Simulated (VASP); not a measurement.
# Fe2B (I4/mcm) in VASP: single point with PBEsol

Aim: the single point of Fe2B with PBEsol.

Everything below comes from runs of VASP 6.6.1. Logs are shortened: lines on timing, memory, paths and dates and some standing lists are left out, and cuts for length are marked.

## Step 1: The cell of the first run

The structure is tetragonal, space group I4/mcm (No. 140). The conventional cell has a = 4.987 Å, b = 4.987 Å, c = 4.163 Å, α = 90.00°, β = 90.00°, γ = 90.00°. Within 2.8 Å of Fe (site symmetry m2m) lie 4 B at 2.13 Å and 11 Fe at 2.34 to 2.66 Å. B (site symmetry 422) has 2 B at 2.08 Å and 8 Fe at 2.13 Å within 2.8 Å.

## Step 2: Single point, PBEsol, collinear spin, ferromagnetic start

Input file INCAR:

```
SYSTEM = Fe2B
  PREC = Accurate
  ENCUT = 600
  EDIFF = 1E-6
  ISMEAR = 0
  SIGMA = 0.1
  LREAL = .False.
  LASPH = .True.
  NELM = 200
  ALGO = Normal
  ISIF = 2
  LWAVE = .False.
  LCHARG = .True.
  ISPIN = 2
  MAGMOM = 2.11 2.11 2.11 2.11 -0.13 -0.13
  LORBIT = 11
  LMAXMIX = 4
  GGA = PS
  LELF = .True.
  LVHAR = .True.
  NBANDS = 32
  GGA_COMPAT = .False.
```

Input file KPOINTS:

```
Automatic mesh
0
Gamma
  6 6 6
  0 0 0
```

Input file POSCAR:

```
Fe2B
1.0
   -2.4932670130      2.4932670130      2.0813722806
    2.4932670130     -2.4932670130      2.0813722806
    2.4932670130      2.4932670130     -2.0813722806
Fe B
4 2
Direct
    0.1658252614      0.6658252614      0.8316505229
    0.3341747386      0.1658252614      0.5000000000
    0.8341747386      0.3341747386      0.1683494771
    0.6658252614      0.8341747386      0.5000000000
    0.7500000000      0.7500000000      0.0000000000
    0.2500000000      0.2500000000      0.0000000000
```

Potentials or basis: VASP PAW PBE potentials, release 64 (Fe, B).

The run is started by

```console
$ cat potpaw_PBE.64/Fe/POTCAR potpaw_PBE.64/B/POTCAR > POTCAR
$ mpirun -np 1 vasp_std > vasp.out
```

OUTCAR:

```text
SYSTEM = Fe2B
   PREC = Accurate
   ENCUT = 600
   EDIFF = 1E-6
   ISMEAR = 0
   LREAL = .False.
   LASPH = .True.
   NELM = 200
   ISIF = 2
   ISPIN = 2
   LORBIT = 11
   GGA = PS

 ion  position               nearest neighbor table
   1  0.166  0.666  0.832-   5 2.13   6 2.13   5 2.13   6 2.13   3 2.34   3 2.40   3 2.40   2 2.63
                             4 2.63   2 2.63   4 2.63   2 2.66   4 2.66   4 2.66   2 2.66
   2  0.334  0.166  0.500-   5 2.13   6 2.13   6 2.13   5 2.13   4 2.34   4 2.40   4 2.40   3 2.63
                             1 2.63   1 2.63   3 2.63   1 2.66   3 2.66   1 2.66   3 2.66
   3  0.834  0.334  0.168-   5 2.13   6 2.13   5 2.13   6 2.13   1 2.34   1 2.40   1 2.40   2 2.63
                             4 2.63   4 2.63   2 2.63   2 2.66   4 2.66   2 2.66   4 2.66
   4  0.666  0.834  0.500-   6 2.13   5 2.13   5 2.13   6 2.13   2 2.34   2 2.40   2 2.40   3 2.63
                             1 2.63   1 2.63   3 2.63   1 2.66   3 2.66   3 2.66   1 2.66
   5  0.750  0.750  0.000-   6 2.08   6 2.08   1 2.13   3 2.13   2 2.13   4 2.13   2 2.13   4 2.13
                             1 2.13   3 2.13
   6  0.250  0.250  0.000-   5 2.08   5 2.08   1 2.13   3 2.13   2 2.13   2 2.13   4 2.13   4 2.13
                             3 2.13   1 2.13

  LATTYP: Found a body centered tetragonal cell.
 ALAT       =     4.9865340260
 C/A-ratio  =     0.8347971837

  Lattice vectors:

 A1 = (  -2.4932670130,   2.4932670130,   2.0813722806)
 A2 = (   2.4932670130,  -2.4932670130,   2.0813722806)
 A3 = (   2.4932670130,   2.4932670130,  -2.0813722806)

Analysis of symmetry for initial positions (statically):
=====================================================================
 Subroutine PRICEL returns:
 Original cell was already a primitive cell.

 Routine SETGRP: Setting up the symmetry group for a
 body centered tetragonal supercell.

 Subroutine GETGRP returns: Found 16 space group operations
 (whereof  8 operations were pure point group operations)
 out of a pool of 16 trial point group operations.

The static configuration has the point symmetry C_4h.
 The point group associated with its full space group is D_4h.

Analysis of symmetry for dynamics (positions and initial velocities):
=====================================================================
 Subroutine PRICEL returns:
 Original cell was already a primitive cell.

 Routine SETGRP: Setting up the symmetry group for a
 body centered tetragonal supercell.

 Subroutine GETGRP returns: Found 16 space group operations
 (whereof  8 operations were pure point group operations)
 out of a pool of 16 trial point group operations.

The dynamic configuration has the point symmetry C_4h.
 The point group associated with its full space group is D_4h.

Analysis of structural, dynamic, and magnetic symmetry:
=====================================================================
 Subroutine PRICEL returns:
 Original cell was already a primitive cell.

 Routine SETGRP: Setting up the symmetry group for a
 body centered tetragonal supercell.

 Subroutine GETGRP returns: Found 16 space group operations
 (whereof  8 operations were pure point group operations)
 out of a pool of 16 trial point group operations.

The overall configuration has the point symmetry C_4h.
 The point group associated with its full space group is D_4h.

 Subroutine INISYM returns: Found 16 space group operations
 (whereof  8 operations are pure point group operations),
 and found     1 'primitive' translations

----------------------------------------------------------------------------------------

                                     Primitive cell

  volume of cell :      51.7544

  direct lattice vectors                    reciprocal lattice vectors
    -2.493267013  2.493267013  2.081372281     0.000000000  0.200540094  0.240226126
     2.493267013 -2.493267013  2.081372281     0.200540094  0.000000000  0.240226126
     2.493267013  2.493267013 -2.081372281     0.200540094  0.200540094  0.000000000

  length of vectors
     4.094492809  4.094492809  4.094492809     0.312929578  0.312929578  0.283606520

  position of ions in fractional coordinates (direct lattice)
     0.165825261  0.665825261  0.831650523
     0.334174739  0.165825261  0.500000000
     0.834174739  0.334174739  0.168349477
     0.665825261  0.834174739  0.500000000
     0.750000000  0.750000000  0.000000000
[... 66 lines left out ...]
   total plane-waves  NPLWV =  46656
   dimension x,y,z NGX =    36 NGY =   36 NGZ =   36
   dimension x,y,z NGXF=    72 NGYF=   72 NGZF=   72
   ions per type =               4   2
   NGX,Y,Z   is equivalent  to a cutoff of  14.62, 14.62, 14.62 a.u.
   NGXF,Y,Z  is equivalent  to a cutoff of  29.23, 29.23, 29.23 a.u.
 SYSTEM =  Fe2B
   PREC   = accura    normal or accurate (medium, high low for compatibility)
   ISTART =      0    job   : 0-new  1-cont  2-samecut
   ICHARG =      2    charge: 1-file 2-atom 10-const
   ISPIN  =      2    spin polarized calculation?
   LNONCOLLINEAR =      F non collinear calculations
   LSORBIT =      F    spin-orbit coupling
   LASPH  =      T    aspherical Exc in radial PAW
   ENCUT  =  600.0 eV  44.10 Ry    6.64 a.u.   8.18  8.18  8.18*2*pi/ulx,y,z
   NELM   =    200;   NELMIN=  2; NELMDL= -5     # of ELM steps
   EDIFF  = 0.1E-05   stopping-criterion for ELM
   LREAL  =      F    real-space projection
   EDIFFG = 0.1E-04   stopping-criterion for IOM
   NSW    =      0    number of steps for IOM
   IBRION =     -1    ionic relax: 0-MD 1-quasi-New 2-CG
   NFREE  =      0    steps in history (QN), initial steepest desc. (CG)
   ISIF   =      2    stress and relaxation
   ISYM   =      2    0-nonsym 1-usesym 2-fastsym
   POTIM  = 0.5000    time-step for ionic-motion
   TEBEG  =    0.0;   TEEND  =   0.0 temperature during run
   PSTRESS=    0.0 pullay stress
   NELECT =      38.0000    total number of electrons
   NUPDOWN=      -1.0000    fix difference up-down
   EMIN   =  10.00;   EMAX   =-10.00  energy-range for DOS
   EFERMI =   0.00;   METHOD = LEGACY
   ISMEAR =     0;   SIGMA  =   0.10  broadening in eV -4-tet -1-fermi 0-gaus
   EFERMI_NEDOS =   21; number of points for ismear=-14 and -15
   IALGO  =     38    algorithm
   IMIX   =      4    mixing-type and parameters
     AMIX     =   0.40;   BMIX     =  1.00
     AMIX_MAG =   1.60;   BMIX_MAG =  1.00
  volume/ion in A,a.u.               =       8.63        58.21
  Fermi-wavevector in a.u.,A,eV,Ry     =   1.476908  2.790952 29.677826  2.181259
  Thomas-Fermi vector in A             =   2.591378
   LORBIT       =     11    0 simple, 1 ext, 2 COOP (PROOUT), +10 PAW based schemes
   GGA     = PS    functional components
   LHFCALC =     F    Hartree Fock is set to
   AEXX    =    0.0000 exact exchange contribution
   IVDW    =     0    specifies the selected vdW correction
   LEPSILON=     F    determine dielectric tensor
   LRPA    =     F    only Hartree local field effects (RPA)
 spin polarized calculation
 Gauss-broadening in eV      SIGMA  =   0.10
  energy-cutoff  :      600.00
  volume of cell :       51.75
 maximum number of plane-waves:      1742
 NGX is ok and might be reduce to    36
   NGX = 17   NGY = 17   NGZ = 17

 number of electron      37.9999989 magnetization       6.6451123

 Free energy of the ion-electron system (eV)
  ---------------------------------------------------
  ext. energy  EPLUGINS =         0.00000000
  ---------------------------------------------------
  free energy    TOTEN  =       -52.01239770 eV

  energy without entropy =      -51.98142238  energy(sigma->0) =      -51.99691004

 E-fermi :   7.5256     XC(G=0): -13.7923

 val. band max:        7.5166314890   @ k =  -0.1667   0.5000   0.1667
 cond. band min:       7.5278839118   @ k =  -0.1667   0.3333   0.1667
 fundamental gap:      0.0112524228
 Fermi energy:         7.5256451244

 spin component 1

 k-point     1 :       0.0000    0.0000    0.0000
  band No.  band energies     occupation
      1      -4.9775      1.00000
      2       0.6811      1.00000
      3       2.3326      1.00000
      4       2.3926      1.00000
      5       2.7510      1.00000
      6       2.7510      1.00000
[... 805 lines left out ...]
     30      14.8418      0.00000
     31      16.8703      0.00000

 [... further k-points ...]

 spin component 2

 k-point     1 :       0.0000    0.0000    0.0000
  band No.  band energies     occupation
      1      -4.9255      1.00000
      2       1.3598      1.00000
      3       2.5207      1.00000
      4       3.1480      1.00000
      5       3.3447      1.00000
      6       3.3447      1.00000
[... 805 lines left out ...]
     30      15.2440      0.00000
     31      17.6001      0.00000

 [... further k-points ...]

 [bands above 31 left out]

------------------------ aborting loop because EDIFF is reached ----------------------------------------

  FORCE on cell =-STRESS in cart. coord.  units (eV):
  Direction    XX          YY          ZZ          XY          YZ          ZX
  --------------------------------------------------------------------------------------
  -------------------------------------------------------------------------------------
  Total        0.0538190      0.0538190      0.0948906      0.0000000      0.0000000      0.0000000
  in kB        1.6660924      1.6660924      2.9375585      0.0000000      0.0000000      0.0000000
  external PRESSURE =       2.0899144 kB  Pullay stress =       0.0000000 kB

 VOLUME and BASIS-vectors are now :
 -----------------------------------------------------------------------------
  energy-cutoff  :      600.00
  volume of cell :       51.75
      direct lattice vectors                 reciprocal lattice vectors
    -2.493267013  2.493267013  2.081372281     0.000000000  0.200540094  0.240226126
     2.493267013 -2.493267013  2.081372281     0.200540094  0.000000000  0.240226126
     2.493267013  2.493267013 -2.081372281     0.200540094  0.200540094  0.000000000

 POSITION                                       TOTAL-FORCE (eV/Angst)
 -----------------------------------------------------------------------------------
      3.32016      0.82689     -0.00000        -0.056191     -0.056191     -0.000000
      0.82689      1.66637      0.00000        -0.056191      0.056191     -0.000000
     -0.82689      1.66637      2.08137         0.056191      0.056191      0.000000
      1.66637      0.82689      2.08137         0.056191     -0.056191     -0.000000
      0.00000      0.00000      3.12206        -0.000000      0.000000     -0.000000
      0.00000      0.00000      1.04069        -0.000000     -0.000000     -0.000000
 -----------------------------------------------------------------------------------
    total drift:                                0.000000     -0.000000      0.000000

  FREE ENERGIE OF THE ION-ELECTRON SYSTEM (eV)
  ---------------------------------------------------
  free  energy   TOTEN  =       -52.0123976950 eV

  energy  without entropy=      -51.9814223810  energy(sigma->0) =      -51.99691004

 total charge

# of ion       s       p       d       tot
------------------------------------------
    1        0.495   0.711   6.406   7.612
    2        0.495   0.711   6.406   7.612
    3        0.495   0.711   6.406   7.612
    4        0.495   0.711   6.406   7.612
    5        0.686   1.174   0.000   1.860
    6        0.686   1.174   0.000   1.860
--------------------------------------------------
tot          3.353   5.190  25.626  34.168

 magnetization (x)

# of ion       s       p       d       tot
------------------------------------------
    1       -0.004  -0.025   1.730   1.702
    2       -0.004  -0.025   1.730   1.702
    3       -0.004  -0.025   1.730   1.702
    4       -0.004  -0.025   1.730   1.702
    5       -0.022  -0.080   0.000  -0.103
    6       -0.022  -0.080   0.000  -0.103
--------------------------------------------------
tot         -0.059  -0.261   6.921   6.602
```

It took 3 min on 1 thread of AMD EPYC 7R43 (Zen 3), shared host; peak memory 0.26 GiB.

Results:

```
Free energy                                           : -52.0124 eV
Pressure                                              : 0.2 GPa
Largest force                                         : 0.079 eV/Å
Net moment                                            : 6.65 μB per cell
Site moments                                          : Fe +1.70; B -0.10 μB
Valence electrons inside the program's atomic spheres : Fe 7.61; B 1.86
```

Forces on the atoms (eV/Å):
```
Fe  -0.056 -0.056  0.000
Fe  -0.056  0.056  0.000
Fe   0.056  0.056  0.000
Fe   0.056 -0.056  0.000
B    0.000  0.000  0.000
B    0.000  0.000  0.000
```

Levels at points of the mesh, in eV from the Fermi level:
Spin up:
```
           k point  band 20  band 21  band 22  band 23  band 24  band 25
(0.00, 0.00, 0.00)    -0.86    -0.41     0.69     1.81     1.81     3.31
(0.50, 0.00, 0.00)    -0.76    -0.52    -0.52    -0.15    -0.15     2.36
(0.50, 0.50, 0.00)    -0.51    -0.33    -0.19     0.90     1.51     1.90
(0.50, 0.50, 0.50)    -0.54    -0.54    -0.18    -0.08     0.03     0.03
```
Spin down:
```tsv
k point	band 14	band 15	band 16	band 17	band 18	band 19
(0.00, 0.00, 0.00)	-0.57	-0.37	0.03	0.03	0.42	0.82
(0.50, 0.00, 0.00)	-1.54	-0.06	-0.06	0.75	0.75	0.98
(0.50, 0.50, 0.00)	-0.65	-0.60	-0.11	0.03	0.25	0.95
(0.50, 0.50, 0.50)	-1.39	-0.64	-0.28	0.06	0.06	0.70
```

Caveat: the PAW data sets were made with another functional, which shifts forces and pressure a little.
